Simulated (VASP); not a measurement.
# CdAg (P4/mmm) in VASP: single point with r2SCAN

Aim: the single point of CdAg with r2SCAN.

Program: VASP 6.6.1. These are calculated values, not measurements. Logs are shortened: lines on timing, memory, paths and dates and some standing lists are left out, and cuts for length are marked.

## Step 1: The cell of the first run

The structure is tetragonal, space group P4/mmm (No. 123). Conventional cell: a = 3.497 Å, b = 3.497 Å, c = 3.163 Å, α = 90.00°, β = 90.00°, γ = 90.00°. Cd (site symmetry 4/mmm) has 8 Ag at 2.94 Å and 6 Cd at 3.16 to 3.50 Å within 3.9 Å. Within 3.9 Å of Ag (site symmetry 4/mmm) lie 8 Cd at 2.94 Å and 6 Ag at 3.16 to 3.50 Å.

## Step 2: Single point, r2SCAN (strain +0.050 along x and y, -0.050 along z)

File POSCAR:

```
CdAg
1.0
    3.4965000000      0.0000000000      0.0000000000
    0.0000000000      3.4965000000      0.0000000000
    0.0000000000      0.0000000000      3.1635000000
Cd Ag
1 1
Direct
    0.5000000000      0.5000000000      0.5000000000
    0.0000000000      0.0000000000      0.0000000000
```

File INCAR.step1:

```
SYSTEM = CdAg
ALGO     = Normal         ! electronic algorithm
EDIFF    = 1E-4           ! SCF threshold, eV
ENCUT    = 520            ! plane-wave cutoff, eV
GGA      = PE             ! functional
ISMEAR   = 0              ! smearing method
LASPH    = .TRUE.         ! aspherical terms in the spheres
LCHARG   = .FALSE.        ! write CHGCAR
LREAL    = .FALSE.        ! projectors in reciprocal space
LWAVE    = .TRUE.         ! write WAVECAR
NBANDS   = 18             ! bands
NELM     = 60             ! most SCF steps
PREC     = Accurate       ! precision mode
SIGMA    = 0.15           ! smearing width, eV
```

File INCAR.step2:

```
SYSTEM = CdAg
ALGO     = Normal         ! electronic algorithm
EDIFF    = 1E-6           ! SCF threshold, eV
ENCUT    = 520            ! plane-wave cutoff, eV
ISIF     = 2              ! what is computed and relaxed
ISMEAR   = 0              ! smearing method
ISTART   = 1            
LASPH    = .TRUE.         ! aspherical terms in the spheres
LCHARG   = .FALSE.        ! write CHGCAR
LMIXTAU  = .TRUE.       
LREAL    = .FALSE.        ! projectors in reciprocal space
LWAVE    = .FALSE.        ! write WAVECAR
METAGGA  = R2SCAN         ! meta-GGA
NBANDS   = 18             ! bands
NELM     = 60             ! most SCF steps
PREC     = Accurate       ! precision mode
SIGMA    = 0.15           ! smearing width, eV
```

File KPOINTS:

```
k-points
0
G
  14 14 14
  0 0 0
```

Potentials or basis: VASP PAW PBE potentials, release 64 (Cd, Ag).

The run is started by

```bash
$ cat potpaw_PBE.64/Cd/POTCAR potpaw_PBE.64/Ag/POTCAR > POTCAR
$ cp INCAR.step1 INCAR
$ mpirun -np 1 vasp_std > vasp.out
$ cp INCAR.step2 INCAR
$ mpirun -np 1 vasp_std > vasp.out
```

OUTCAR:

```text
SYSTEM = CdAg
   EDIFF = 1E-6
   ENCUT = 520
   ISIF = 2
   ISMEAR = 0
   ISTART = 1
   LASPH = .TRUE.
   LREAL = .FALSE.
   METAGGA = R2SCAN
   NELM = 60
   PREC = Accurate

 ion  position               nearest neighbor table
   1  0.500  0.500  0.500-   2 2.94   2 2.94   2 2.94   2 2.94   2 2.94   2 2.94   2 2.94   2 2.94

   2  0.000  0.000  0.000-   1 2.94   1 2.94   1 2.94   1 2.94   1 2.94   1 2.94   1 2.94   1 2.94

  LATTYP: Found a simple tetragonal cell.
 ALAT       =     3.4965000000
 C/A-ratio  =     0.9047619048

  Lattice vectors:

 A1 = (   3.4965000000,   0.0000000000,   0.0000000000)
 A2 = (   0.0000000000,   3.4965000000,   0.0000000000)
 A3 = (   0.0000000000,   0.0000000000,   3.1635000000)

Analysis of symmetry for initial positions (statically):
=====================================================================
 Subroutine PRICEL returns:
 Original cell was already a primitive cell.

 Routine SETGRP: Setting up the symmetry group for a
 simple tetragonal supercell.

 Subroutine GETGRP returns: Found 16 space group operations
 (whereof 16 operations were pure point group operations)
 out of a pool of 16 trial point group operations.

The static configuration has the point symmetry D_4h.

Analysis of symmetry for dynamics (positions and initial velocities):
=====================================================================
 Subroutine PRICEL returns:
 Original cell was already a primitive cell.

 Routine SETGRP: Setting up the symmetry group for a
 simple tetragonal supercell.

 Subroutine GETGRP returns: Found 16 space group operations
 (whereof 16 operations were pure point group operations)
 out of a pool of 16 trial point group operations.

The dynamic configuration has the point symmetry D_4h.

 Subroutine INISYM returns: Found 16 space group operations
 (whereof 16 operations are pure point group operations),
 and found     1 'primitive' translations

----------------------------------------------------------------------------------------

                                     Primitive cell

  volume of cell :      38.6754

  direct lattice vectors                    reciprocal lattice vectors
     3.496500000  0.000000000  0.000000000     0.286000286  0.000000000  0.000000000
     0.000000000  3.496500000  0.000000000     0.000000000  0.286000286  0.000000000
     0.000000000  0.000000000  3.163500000     0.000000000  0.000000000  0.316105579

  length of vectors
     3.496500000  3.496500000  3.163500000     0.286000286  0.286000286  0.316105579

  position of ions in fractional coordinates (direct lattice)
     0.500000000  0.500000000  0.500000000
     0.000000000  0.000000000  0.000000000

  ion indices of the primitive-cell ions
   primitive index   ion index
                 1           1
                 2           2

----------------------------------------------------------------------------------------

 KPOINTS: k-points

Automatic generation of k-mesh.
 Grid dimensions read from file:
 generate k-points for:   14   14   14

 Generating k-lattice:

  Cartesian coordinates                     Fractional coordinates (reciprocal lattice)
     0.020428592  0.000000000  0.000000000     0.071428571  0.000000000  0.000000000
     0.000000000  0.020428592  0.000000000     0.000000000  0.071428571  0.000000000
     0.000000000  0.000000000  0.022578970     0.000000000  0.000000000  0.071428571

  Length of vectors
     0.020428592  0.020428592  0.022578970

  Shift w.r.t. Gamma in fractional coordinates (k-lattice)
     0.000000000  0.000000000  0.000000000

 Subroutine IBZKPT returns following result:
 ===========================================

 Found    288 irreducible k-points:

 Following reciprocal coordinates:
            Coordinates               Weight
  0.000000  0.000000  0.000000      1.000000
  0.071429  0.000000  0.000000      4.000000
  0.142857  0.000000  0.000000      4.000000
  0.214286  0.000000  0.000000      4.000000
  0.285714  0.000000  0.000000      4.000000
  0.357143  0.000000  0.000000      4.000000
[... 16 lines left out ...]
  0.285714  0.214286  0.000000      8.000000
  0.357143  0.214286  0.000000      8.000000
 [... further k-points ...]
   k-points           NKPTS =    288   k-points in BZ     NKDIM =    288   number of bands    NBANDS=     18
   number of dos      NEDOS =    301   number of ions     NIONS =      2
   total plane-waves  NPLWV =  18816
   dimension x,y,z NGX =    28 NGY =   28 NGZ =   24
   dimension x,y,z NGXF=    56 NGYF=   56 NGZF=   48
   ions per type =               1   1
   NGX,Y,Z   is equivalent  to a cutoff of  13.31, 13.31, 12.61 a.u.
   NGXF,Y,Z  is equivalent  to a cutoff of  26.63, 26.63, 25.22 a.u.
 SYSTEM =  CdAg
   PREC   = accura    normal or accurate (medium, high low for compatibility)
   ISTART =      1    job   : 0-new  1-cont  2-samecut
   ICHARG =      0    charge: 1-file 2-atom 10-const
   ISPIN  =      1    spin polarized calculation?
   LNONCOLLINEAR =      F non collinear calculations
   LSORBIT =      F    spin-orbit coupling
   LASPH  =      T    aspherical Exc in radial PAW
   ENCUT  =  520.0 eV  38.22 Ry    6.18 a.u.   6.50  6.50  5.88*2*pi/ulx,y,z
   NELM   =     60;   NELMIN=  2; NELMDL=  0     # of ELM steps
   EDIFF  = 0.1E-05   stopping-criterion for ELM
   LREAL  =      F    real-space projection
   EDIFFG = 0.1E-04   stopping-criterion for IOM
   NSW    =      0    number of steps for IOM
   IBRION =     -1    ionic relax: 0-MD 1-quasi-New 2-CG
   NFREE  =      0    steps in history (QN), initial steepest desc. (CG)
   ISIF   =      2    stress and relaxation
   ISYM   =      2    0-nonsym 1-usesym 2-fastsym
   POTIM  = 0.5000    time-step for ionic-motion
   TEBEG  =    0.0;   TEEND  =   0.0 temperature during run
   PSTRESS=    0.0 pullay stress
   NELECT =      23.0000    total number of electrons
   NUPDOWN=      -1.0000    fix difference up-down
   EMIN   =  10.00;   EMAX   =-10.00  energy-range for DOS
   EFERMI =   0.00;   METHOD = LEGACY
   ISMEAR =     0;   SIGMA  =   0.15  broadening in eV -4-tet -1-fermi 0-gaus
   EFERMI_NEDOS =   21; number of points for ismear=-14 and -15
   IALGO  =     38    algorithm
   IMIX   =      4    mixing-type and parameters
     AMIX     =   0.40;   BMIX     =  1.00
     AMIX_MAG =   1.60;   BMIX_MAG =  1.00
  volume/ion in A,a.u.               =      19.34       130.50
  Fermi-wavevector in a.u.,A,eV,Ry     =   1.376699  2.601585 25.787141  1.895301
  Thomas-Fermi vector in A             =   2.501920
   LORBIT       =      0    0 simple, 1 ext, 2 COOP (PROOUT), +10 PAW based schemes
   METAGGA = R2SCAN    functional components
   LHFCALC =     F    Hartree Fock is set to
   AEXX    =    0.0000 exact exchange contribution
   IVDW    =     0    specifies the selected vdW correction
   LEPSILON=     F    determine dielectric tensor
   LRPA    =     F    only Hartree local field effects (RPA)
 non-spin polarized calculation
 Gauss-broadening in eV      SIGMA  =   0.15
  energy-cutoff  :      520.00
  volume of cell :       38.68
 maximum number of plane-waves:      1068
 NGX is ok and might be reduce to    28
   NGX = 13   NGY = 13   NGZ = 11

 number of electron      23.0000009 magnetization

 Free energy of the ion-electron system (eV)
  ---------------------------------------------------
  ext. energy  EPLUGINS =         0.00000000
  ---------------------------------------------------
  free energy    TOTEN  =       -41.56158126 eV

  energy without entropy =      -41.55495324  energy(sigma->0) =      -41.55826725

 E-fermi :   5.3507     XC(G=0): -12.3707

 val. band max:        5.3454215487   @ k =   0.2857   0.2143   0.4286
 cond. band min:       5.3779589395   @ k =   0.3571   0.1429   0.2857
 fundamental gap:      0.0325373908
 Fermi energy:         5.3506832452

 k-point     1 :       0.0000    0.0000    0.0000
  band No.  band energies     occupation
      1      -4.5141      2.00000
      2      -4.3741      2.00000
      3      -3.8741      2.00000
      4      -3.7081      2.00000
      5      -3.7081      2.00000
      6      -3.3935      2.00000
[... 10 lines left out ...]
     17      17.8684      0.00000
     18      21.9398      0.00000

 k-point     2 :       0.0714    0.0000    0.0000
  band No.  band energies     occupation
      1      -4.5053      2.00000
      2      -4.3549      2.00000
      3      -3.8771      2.00000
      4      -3.7118      2.00000
      5      -3.7043      2.00000
      6      -3.3185      2.00000
[... 10 lines left out ...]
     17      17.8750      0.00000
     18      21.6059      0.00000

 k-point     3 :       0.1429    0.0000    0.0000
  band No.  band energies     occupation
      1      -4.4815      2.00000
      2      -4.3012      2.00000
      3      -3.8854      2.00000
      4      -3.7221      2.00000
      5      -3.6936      2.00000
      6      -3.0937      2.00000
[... 10 lines left out ...]
     17      17.8973      0.00000
     18      20.8332      0.00000

 k-point     4 :       0.2143    0.0000    0.0000
  band No.  band energies     occupation
      1      -4.4481      2.00000
      2      -4.2238      2.00000
      3      -3.8973      2.00000
      4      -3.7370      2.00000
      5      -3.6781      2.00000
      6      -2.7225      2.00000
[... 375 lines left out ...]
      4      -3.7785      2.00000
      5      -3.6934      2.00000
      6      -2.0444      2.00000
[... 10 lines left out ...]
     17      19.1810      0.00000
     18      19.7246      0.00000

 k-point    23 :       0.2857    0.2143    0.0000
  band No.  band energies     occupation
      1      -4.3774      2.00000
      2      -4.0699      2.00000
      3      -3.9673      2.00000
      4      -3.7977      2.00000
      5      -3.7071      2.00000
      6      -1.5888      2.00000
[... 10 lines left out ...]
     17      19.6794      0.00000
     18      20.7355      0.00000

 k-point    24 :       0.3571    0.2143    0.0000
  band No.  band energies     occupation
      1      -4.3573      2.00000
      2      -4.1111      2.00000
      3      -3.8852      2.00000
      4      -3.8131      2.00000
      5      -3.7217      2.00000
      6      -1.1148      2.00000
[... 10 lines left out ...]
     17      20.0137      0.00000
     18      20.2573      0.00000

 [... further k-points ...]

------------------------ aborting loop because EDIFF is reached ----------------------------------------

  FORCE on cell =-STRESS in cart. coord.  units (eV):
  Direction    XX          YY          ZZ          XY          YZ          ZX
  --------------------------------------------------------------------------------------
  -------------------------------------------------------------------------------------
  Total       -0.5927327     -0.5927327     -0.3361228      0.0000000      0.0000000      0.0000000
  in kB      -24.5546959    -24.5546959    -13.9243090      0.0000000      0.0000000      0.0000000
  external PRESSURE =     -21.0112336 kB  Pullay stress =       0.0000000 kB

 VOLUME and BASIS-vectors are now :
 -----------------------------------------------------------------------------
  energy-cutoff  :      520.00
  volume of cell :       38.68
      direct lattice vectors                 reciprocal lattice vectors
     3.496500000  0.000000000  0.000000000     0.286000286  0.000000000  0.000000000
     0.000000000  3.496500000  0.000000000     0.000000000  0.286000286  0.000000000
     0.000000000  0.000000000  3.163500000     0.000000000  0.000000000  0.316105579

 POSITION                                       TOTAL-FORCE (eV/Angst)
 -----------------------------------------------------------------------------------
      1.74825      1.74825      1.58175         0.000000      0.000000      0.000000
      0.00000      0.00000      0.00000         0.000000      0.000000      0.000000
 -----------------------------------------------------------------------------------
    total drift:                                0.000000      0.000000      0.000000

  FREE ENERGIE OF THE ION-ELECTRON SYSTEM (eV)
  ---------------------------------------------------
  free  energy   TOTEN  =       -41.5615812577 eV

  energy  without entropy=      -41.5549532395  energy(sigma->0) =      -41.55826725
```

Run time: 2.9 min. Hardware: 1 thread of Intel Xeon 6975P-C (Granite Rapids), shared host; peak memory 0.32 GiB.

What came out:

| Property | Result |
| --- | --- |
| Free energy | -41.5616 eV |
| Pressure | -2.1 GPa |
| Band gap on the k mesh | zero (an odd number of electrons rules out a gap without spin polarisation) |

Stress tensor (GPa, compression positive):
```
-2.46  0.00  0.00
 0.00 -2.46  0.00
 0.00  0.00 -1.39
```

Caveat: the cell differs from its parent crystal (strain +0.050 along x and y, -0.050 along z); the PAW data sets were made with another functional, which shifts forces and pressure a little.

The gap in the log of VASP goes by the Fermi energy; the results here count the filled bands.